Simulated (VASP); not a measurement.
# CaPb3 (Pm-3m) in VASP: further runs

The runs below take CaPb3 through single point, with r2SCAN.

Everything below comes from runs of VASP 6.6.1. Logs are shortened: lines on timing, memory, paths and dates and some standing lists are left out, and cuts for length are marked.

## (1) The cell of the first run

Symmetry: Pm-3m, No. 221, cubic system. The conventional cell has a = 4.819 Å, b = 4.819 Å, c = 4.819 Å, α = 90.00°, β = 90.00°, γ = 90.00°. Ca (site symmetry m-3m) has 12 Pb at 3.41 Å within 4.5 Å. Pb (site symmetry 4/mmm) has 4 Ca at 3.41 Å and 8 Pb at 3.41 Å within 4.5 Å.

## (2) Single point, r2SCAN

Input file POSCAR:

```
CaPb3
1.0
    4.8192959200      0.0000000000      0.0000000000
    0.0000000000      4.8192959200      0.0000000000
    0.0000000000      0.0000000000      4.8192959200
Ca Pb
1 3
Direct
    0.0000000000      0.0000000000      0.0000000000
    0.0000000000      0.5000000000      0.5000000000
    0.5000000000      0.0000000000      0.5000000000
    0.5000000000      0.5000000000      0.0000000000
```

Input file INCAR.step1:

```
ALGO     = Normal         # electronic algorithm
EDIFF    = 1E-4           # SCF threshold, eV
ENCUT    = 520            # plane-wave cutoff, eV
GGA      = PE             # functional
ISMEAR   = -1             # smearing method
LASPH    = T              # aspherical terms in the spheres
LCHARG   = F              # write CHGCAR
LREAL    = F              # projectors in reciprocal space
LWAVE    = T              # write WAVECAR
NBANDS   = 34             # bands
NELM     = 100            # most SCF steps
PREC     = Accurate       # precision mode
SIGMA    = 0.1            # smearing width, eV
```

Input file INCAR.step2:

```
ALGO     = Normal         # electronic algorithm
EDIFF    = 1E-7           # SCF threshold, eV
ENCUT    = 520            # plane-wave cutoff, eV
ISIF     = 2              # what is computed and relaxed
ISMEAR   = -1             # smearing method
ISTART   = 1            
LASPH    = T              # aspherical terms in the spheres
LCHARG   = F              # write CHGCAR
LMIXTAU  = T            
LREAL    = F              # projectors in reciprocal space
LWAVE    = F              # write WAVECAR
METAGGA  = R2SCAN         # meta-GGA
NBANDS   = 34             # bands
NELM     = 100            # most SCF steps
PREC     = Accurate       # precision mode
SIGMA    = 0.1            # smearing width, eV
```

Input file KPOINTS:

```
k-points
0
Gamma
  7 7 7
```

Potentials or basis: VASP PAW PBE potentials, release 64 (Ca_sv, Pb_d).

Started as:

```console
$ cat potpaw_PBE.64/Ca_sv/POTCAR potpaw_PBE.64/Pb_d/POTCAR > POTCAR
$ cp INCAR.step1 INCAR
$ mpirun -np 1 vasp_std > vasp.out
$ cp INCAR.step2 INCAR
$ mpirun -np 1 vasp_std > vasp.out
```

OUTCAR:

```text
EDIFF = 1E-7
   ENCUT = 520
   ISIF = 2
   ISMEAR = -1
   ISTART = 1
   LASPH = T
   LREAL = F
   METAGGA = R2SCAN
   NELM = 100
   PREC = Accurate

 ion  position               nearest neighbor table
   1  0.000  0.000  0.000-   2 3.41   3 3.41   4 3.41   2 3.41   3 3.41   2 3.41   4 3.41   2 3.41
                             3 3.41   4 3.41   3 3.41   4 3.41
   2  0.000  0.500  0.500-   1 3.41   3 3.41   4 3.41   1 3.41   4 3.41   1 3.41   3 3.41   1 3.41
                             3 3.41   4 3.41   4 3.41   3 3.41
   3  0.500  0.000  0.500-   1 3.41   2 3.41   4 3.41   1 3.41   4 3.41   2 3.41   4 3.41   4 3.41
                             1 3.41   2 3.41   1 3.41   2 3.41
   4  0.500  0.500  0.000-   1 3.41   2 3.41   3 3.41   2 3.41   3 3.41   1 3.41   3 3.41   3 3.41
                             1 3.41   2 3.41   2 3.41   1 3.41

  LATTYP: Found a simple cubic cell.
 ALAT       =     4.8192959200

  Lattice vectors:

 A1 = (   4.8192959200,   0.0000000000,   0.0000000000)
 A2 = (   0.0000000000,   4.8192959200,   0.0000000000)
 A3 = (   0.0000000000,   0.0000000000,   4.8192959200)

Analysis of symmetry for initial positions (statically):
=====================================================================
 Subroutine PRICEL returns:
 Original cell was already a primitive cell.

 Routine SETGRP: Setting up the symmetry group for a
 simple cubic supercell.

 Subroutine GETGRP returns: Found 48 space group operations
 (whereof 48 operations were pure point group operations)
 out of a pool of 48 trial point group operations.

The static configuration has the point symmetry O_h .

Analysis of symmetry for dynamics (positions and initial velocities):
=====================================================================
 Subroutine PRICEL returns:
 Original cell was already a primitive cell.

 Routine SETGRP: Setting up the symmetry group for a
 simple cubic supercell.

 Subroutine GETGRP returns: Found 48 space group operations
 (whereof 48 operations were pure point group operations)
 out of a pool of 48 trial point group operations.

The dynamic configuration has the point symmetry O_h .

 Subroutine INISYM returns: Found 48 space group operations
 (whereof 48 operations are pure point group operations),
 and found     1 'primitive' translations
[... 88 lines left out ...]
   ISPIN  =      1    spin polarized calculation?
   LNONCOLLINEAR =      F non collinear calculations
   LSORBIT =      F    spin-orbit coupling
   LASPH  =      T    aspherical Exc in radial PAW
   ENCUT  =  520.0 eV  38.22 Ry    6.18 a.u.   8.96  8.96  8.96*2*pi/ulx,y,z
   NELM   =    100;   NELMIN=  2; NELMDL=  0     # of ELM steps
   EDIFF  = 0.1E-06   stopping-criterion for ELM
   LREAL  =      F    real-space projection
   EDIFFG = 0.1E-05   stopping-criterion for IOM
   NSW    =      0    number of steps for IOM
   IBRION =     -1    ionic relax: 0-MD 1-quasi-New 2-CG
   NFREE  =      0    steps in history (QN), initial steepest desc. (CG)
   ISIF   =      2    stress and relaxation
   ISYM   =      2    0-nonsym 1-usesym 2-fastsym
   POTIM  = 0.5000    time-step for ionic-motion
   TEBEG  =    0.0;   TEEND  =   0.0 temperature during run
   PSTRESS=    0.0 pullay stress
   NELECT =      52.0000    total number of electrons
   NUPDOWN=      -1.0000    fix difference up-down
   EMIN   =  10.00;   EMAX   =-10.00  energy-range for DOS
   EFERMI =   0.00;   METHOD = LEGACY
   ISMEAR =    -1;   SIGMA  =   0.10  broadening in eV -4-tet -1-fermi 0-gaus
   EFERMI_NEDOS =   21; number of points for ismear=-14 and -15
   IALGO  =     38    algorithm
   IMIX   =      4    mixing-type and parameters
     AMIX     =   0.40;   BMIX     =  1.00
     AMIX_MAG =   1.60;   BMIX_MAG =  1.00
  volume/ion in A,a.u.               =      27.98       188.84
  Fermi-wavevector in a.u.,A,eV,Ry     =   1.267921  2.396024 21.873064  1.607625
  Thomas-Fermi vector in A             =   2.401044
   LORBIT       =      0    0 simple, 1 ext, 2 COOP (PROOUT), +10 PAW based schemes
   METAGGA = R2SCAN    functional components
   LHFCALC =     F    Hartree Fock is set to
   AEXX    =    0.0000 exact exchange contribution
   IVDW    =     0    specifies the selected vdW correction
   LEPSILON=     F    determine dielectric tensor
   LRPA    =     F    only Hartree local field effects (RPA)
 non-spin polarized calculation
  energy-cutoff  :      520.00
  volume of cell :      111.93
 maximum number of plane-waves:      3043
 NGX is ok and might be reduce to    36
   NGX = 17   NGY = 17   NGZ = 17

 number of electron      52.0000028 magnetization

 Free energy of the ion-electron system (eV)
  ---------------------------------------------------
  ext. energy  EPLUGINS =         0.00000000
  ---------------------------------------------------
  free energy    TOTEN  =      -177.38259057 eV

  energy without entropy =     -177.31559423  energy(sigma->0) =     -177.34909240

 E-fermi :   7.0583     XC(G=0): -10.9521

 val. band max:        7.0506524462   @ k =   0.4286   0.1429   0.0000
 cond. band min:       7.0880720934   @ k =   0.1429   0.1429   0.1429
 fundamental gap:      0.0374196472
 Fermi energy:         7.0582598840

 k-point     1 :       0.0000    0.0000    0.0000
  band No.  band energies     occupation
      1     -36.2519      2.00000
      2     -16.4130      2.00000
      3     -16.4130      2.00000
      4     -16.4130      2.00000
      5     -10.7430      2.00000
      6     -10.7430      2.00000
[... 729 lines left out ...]
     33      12.8987      0.00000
     34      12.8987      0.00000

------------------------ aborting loop because EDIFF is reached ----------------------------------------

  FORCE on cell =-STRESS in cart. coord.  units (eV):
  Direction    XX          YY          ZZ          XY          YZ          ZX
  --------------------------------------------------------------------------------------
  -------------------------------------------------------------------------------------
  Total        2.0874704      2.0874704      2.0874704      0.0000000      0.0000000     -0.0000000
  in kB       29.8799685     29.8799685     29.8799685      0.0000000      0.0000000     -0.0000000
  external PRESSURE =      29.8799685 kB  Pullay stress =       0.0000000 kB

 VOLUME and BASIS-vectors are now :
 -----------------------------------------------------------------------------
  energy-cutoff  :      520.00
  volume of cell :      111.93
      direct lattice vectors                 reciprocal lattice vectors
     4.819295920  0.000000000  0.000000000     0.207499190  0.000000000  0.000000000
     0.000000000  4.819295920  0.000000000     0.000000000  0.207499190  0.000000000
     0.000000000  0.000000000  4.819295920     0.000000000  0.000000000  0.207499190

 POSITION                                       TOTAL-FORCE (eV/Angst)
 -----------------------------------------------------------------------------------
      0.00000      0.00000      0.00000         0.000000      0.000000      0.000000
      0.00000      2.40965      2.40965         0.000000      0.000000      0.000000
      2.40965      0.00000      2.40965         0.000000      0.000000      0.000000
      2.40965      2.40965      0.00000         0.000000      0.000000      0.000000
 -----------------------------------------------------------------------------------
    total drift:                                0.000000      0.000000      0.000000

  FREE ENERGIE OF THE ION-ELECTRON SYSTEM (eV)
  ---------------------------------------------------
  free  energy   TOTEN  =      -177.3825905705 eV

  energy  without entropy=     -177.3155942262  energy(sigma->0) =     -177.34909240
```

OUTCAR.step1:

```text
EDIFF = 1E-4
   ENCUT = 520
   GGA = PE
   ISMEAR = -1
   LASPH = T
[... 964 lines left out ...]
      0.00000      0.00000      0.00000         0.000000      0.000000      0.000000
      0.00000      2.40965      2.40965         0.000000      0.000000      0.000000
      2.40965      0.00000      2.40965         0.000000      0.000000      0.000000
      2.40965      2.40965      0.00000         0.000000      0.000000      0.000000
 -----------------------------------------------------------------------------------
    total drift:                                0.000000      0.000000      0.000000

  FREE ENERGIE OF THE ION-ELECTRON SYSTEM (eV)
  ---------------------------------------------------
  free  energy   TOTEN  =       -13.7937793861 eV

  energy  without entropy=      -13.7237034202  energy(sigma->0) =      -13.75874140
```

OSZICAR.step1:

```text
N       E                     dE             d eps       ncg     rms          rms(c)
DAV:   1     0.623300057646E+03    0.62330E+03   -0.25706E+04  1360   0.183E+03
DAV:   2     0.381103267161E+02   -0.58519E+03   -0.57413E+03  1370   0.485E+02
DAV:   3    -0.112206592837E+02   -0.49331E+02   -0.48503E+02  1652   0.179E+02
DAV:   4    -0.138586450917E+02   -0.26380E+01   -0.26228E+01  2240   0.400E+01
DAV:   5    -0.139639612099E+02   -0.10532E+00   -0.10520E+00  2262   0.587E+00    0.339E+00
DAV:   6    -0.138122713745E+02    0.15169E+00   -0.35943E-01  1836   0.515E+00    0.208E+00
DAV:   7    -0.137961340739E+02    0.16137E-01   -0.10049E-01  1800   0.259E+00    0.761E-01
DAV:   8    -0.137936981092E+02    0.24360E-02   -0.16183E-02  1790   0.101E+00    0.539E-02
DAV:   9    -0.137937594310E+02   -0.61322E-04   -0.12877E-03  1912   0.245E-01    0.427E-02
DAV:  10    -0.137937793861E+02   -0.19955E-04   -0.10921E-04  1172   0.960E-02
   1 F= -.13793779E+02 E0= -.13758741E+02  d E =-.700760E-01
```

Wall time 1.8 min (1 thread of Intel Xeon 6975P-C (Granite Rapids), shared host); peak memory 0.25 GiB.

What came out:

```
Free energy            : -177.3826 eV
Pressure               : 3.0 GPa
Band gap on the k mesh : zero (bands 26 and 27 overlap by 2.26 eV)
```

Caveat: the PAW data sets were made with another functional, which shifts forces and pressure a little; spin-orbit coupling is left out, which moves the levels of the heavy elements.

## (3) Single point, r2SCAN

This run uses another cell than the first one, of 28.58 Å³/atom.

Input file POSCAR:

```
CaPb3
1.0
    4.8532357500      0.0000000000      0.0000000000
    0.0000000000      4.8532357500      0.0000000000
    0.0000000000      0.0000000000      4.8532357500
Ca Pb
1 3
Direct
    0.0000000000      0.0000000000      0.0000000000
    0.0000000000      0.5000000000      0.5000000000
    0.5000000000      0.0000000000      0.5000000000
    0.5000000000      0.5000000000      0.0000000000
```

Input file INCAR.step1:

```
SYSTEM = CaPb3
PREC     = Accurate       ! precision mode
ENCUT    = 520            ! plane-wave cutoff, eV
ISMEAR   = -1             ! smearing method
SIGMA    = 0.1            ! smearing width, eV
LREAL    = .FALSE.        ! projectors in reciprocal space
LASPH    = .TRUE.         ! aspherical terms in the spheres
NELM     = 80             ! most SCF steps
NBANDS   = 34             ! bands
GGA      = PE             ! functional
ALGO     = Normal         ! electronic algorithm
EDIFF    = 1E-4           ! SCF threshold, eV
LWAVE    = .TRUE.         ! write WAVECAR
LCHARG   = .FALSE.        ! write CHGCAR
```

Input file INCAR.step2:

```
SYSTEM = CaPb3
PREC     = Accurate       ! precision mode
ENCUT    = 520            ! plane-wave cutoff, eV
EDIFF    = 1E-6           ! SCF threshold, eV
ISMEAR   = -1             ! smearing method
SIGMA    = 0.1            ! smearing width, eV
LREAL    = .FALSE.        ! projectors in reciprocal space
LASPH    = .TRUE.         ! aspherical terms in the spheres
NELM     = 80             ! most SCF steps
ALGO     = Normal         ! electronic algorithm
ISIF     = 2              ! what is computed and relaxed
LWAVE    = .FALSE.        ! write WAVECAR
LCHARG   = .FALSE.        ! write CHGCAR
METAGGA  = R2SCAN         ! meta-GGA
LMIXTAU  = .TRUE.       
NBANDS   = 34             ! bands
ISTART   = 1
```

Input file KPOINTS:

```
Automatic mesh
0
G
  7 7 7
  0 0 0
```

Potentials or basis: VASP PAW PBE potentials, release 64 (Ca_sv, Pb_d).

Started as:

```console
$ cat potpaw_PBE.64/Ca_sv/POTCAR potpaw_PBE.64/Pb_d/POTCAR > POTCAR
$ cp INCAR.step1 INCAR
$ mpirun -np 1 vasp_std > vasp.out
$ cp INCAR.step2 INCAR
$ mpirun -np 1 vasp_std > vasp.out
```

It took 89 s on 1 thread of Intel Xeon 6975P-C (Granite Rapids), shared host; peak memory 0.25 GiB.

It converged, with:

| Quantity | Value |
| --- | --- |
| Free energy | -177.4199 eV |
| Pressure | 1.9 GPa |
| Band gap on the k mesh | zero (bands 26 and 27 overlap by 2.23 eV) |

Levels at points of the mesh, in eV from the Fermi level:
```
           k point  band 22  band 23  band 24  band 25  band 26  band 27  band 28  band 29  band 30  band 31
(0.00, 0.00, 0.00)    -6.89    -2.88    -2.88    -2.88     2.23     2.23     2.23     2.38     2.85     2.85
```

Caveat: the PAW data sets were made with another functional, which shifts forces and pressure a little; spin-orbit coupling is left out, which moves the levels of the heavy elements.

(Part 1 of 2 ends here.)
